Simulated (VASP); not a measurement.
Write the native input for VASP 6.6.1 that does the following.

* Task: single point
* Functional: PBE
* Potentials or basis: VASP PAW PBE potentials, release 64 (Ta_sv_GW, Se_GW, S_GW)
* Cutoff: 500 eV
* k mesh: 5 × 5 × 2
* Occupations: gaussian, width 0.02 eV
* Spin: no spin polarisation
* Further INCAR settings: ALGO = Normal; EDIFF = 1e-06; NBANDS = 20

The structure of TaSeS lies in POSCAR:

```
TaSeS
1.0
    3.4333277683      0.0000000000      0.0000000000
   -1.7166638842      2.9733490669      0.0000000000
    0.0000000000      0.0000000000      6.3999500000
Ta Se S
1 1 1
Direct
    0.0000000000      0.0000000000      0.0105970000
    0.6666666667      0.3333333333      0.7439080000
    0.3333333333      0.6666666667      0.2454950000
```

The cell comes from a database or a generator and needn't be the stable form of this composition.

One way to write it, as run:

INCAR

```
ALGO     = Normal         # electronic algorithm
EDIFF    = 1E-6           # SCF threshold, eV
ENCUT    = 500            # plane-wave cutoff, eV
GGA      = PE             # functional
ISIF     = 2              # what is computed and relaxed
ISMEAR   = 0              # smearing method
LASPH    = T              # aspherical terms in the spheres
LCHARG   = F              # write CHGCAR
LREAL    = F              # projectors in reciprocal space
LWAVE    = F              # write WAVECAR
NBANDS   = 20             # bands
NELM     = 100            # most SCF steps
PREC     = Accurate       # precision mode
SIGMA    = 0.02           # smearing width, eV
```

KPOINTS

```
k-points
0
Gamma
  5 5 2
```

Potentials or basis: VASP PAW PBE potentials, release 64 (Ta_sv_GW, Se_GW, S_GW).

The run is started by

```sh
$ cat potpaw_PBE.64/Ta_sv_GW/POTCAR potpaw_PBE.64/Se_GW/POTCAR potpaw_PBE.64/S_GW/POTCAR > POTCAR
$ mpirun -np 1 vasp_std > vasp.out
```

It gave:

```json
{
 "Pressure": "-0.2 GPa",
 "Largest force": "0.349 eV/Å",
 "Band gap on the k mesh": "none (metal or under the smearing width)"
}
```

Caveat: the k mesh is coarse (spacing up to 0.49 Å⁻¹), so the values aren't converged; this functional lacks dispersion, which binds the layers, so the pressure and a relaxed spacing across them are unreliable.

Run time: 31 s on 1 thread of Intel(R) Xeon(R) Platinum 8259CL CPU @ 2.50GHz (Skylake/Cascade Lake), on a shared host, peak memory 0.2 GiB.
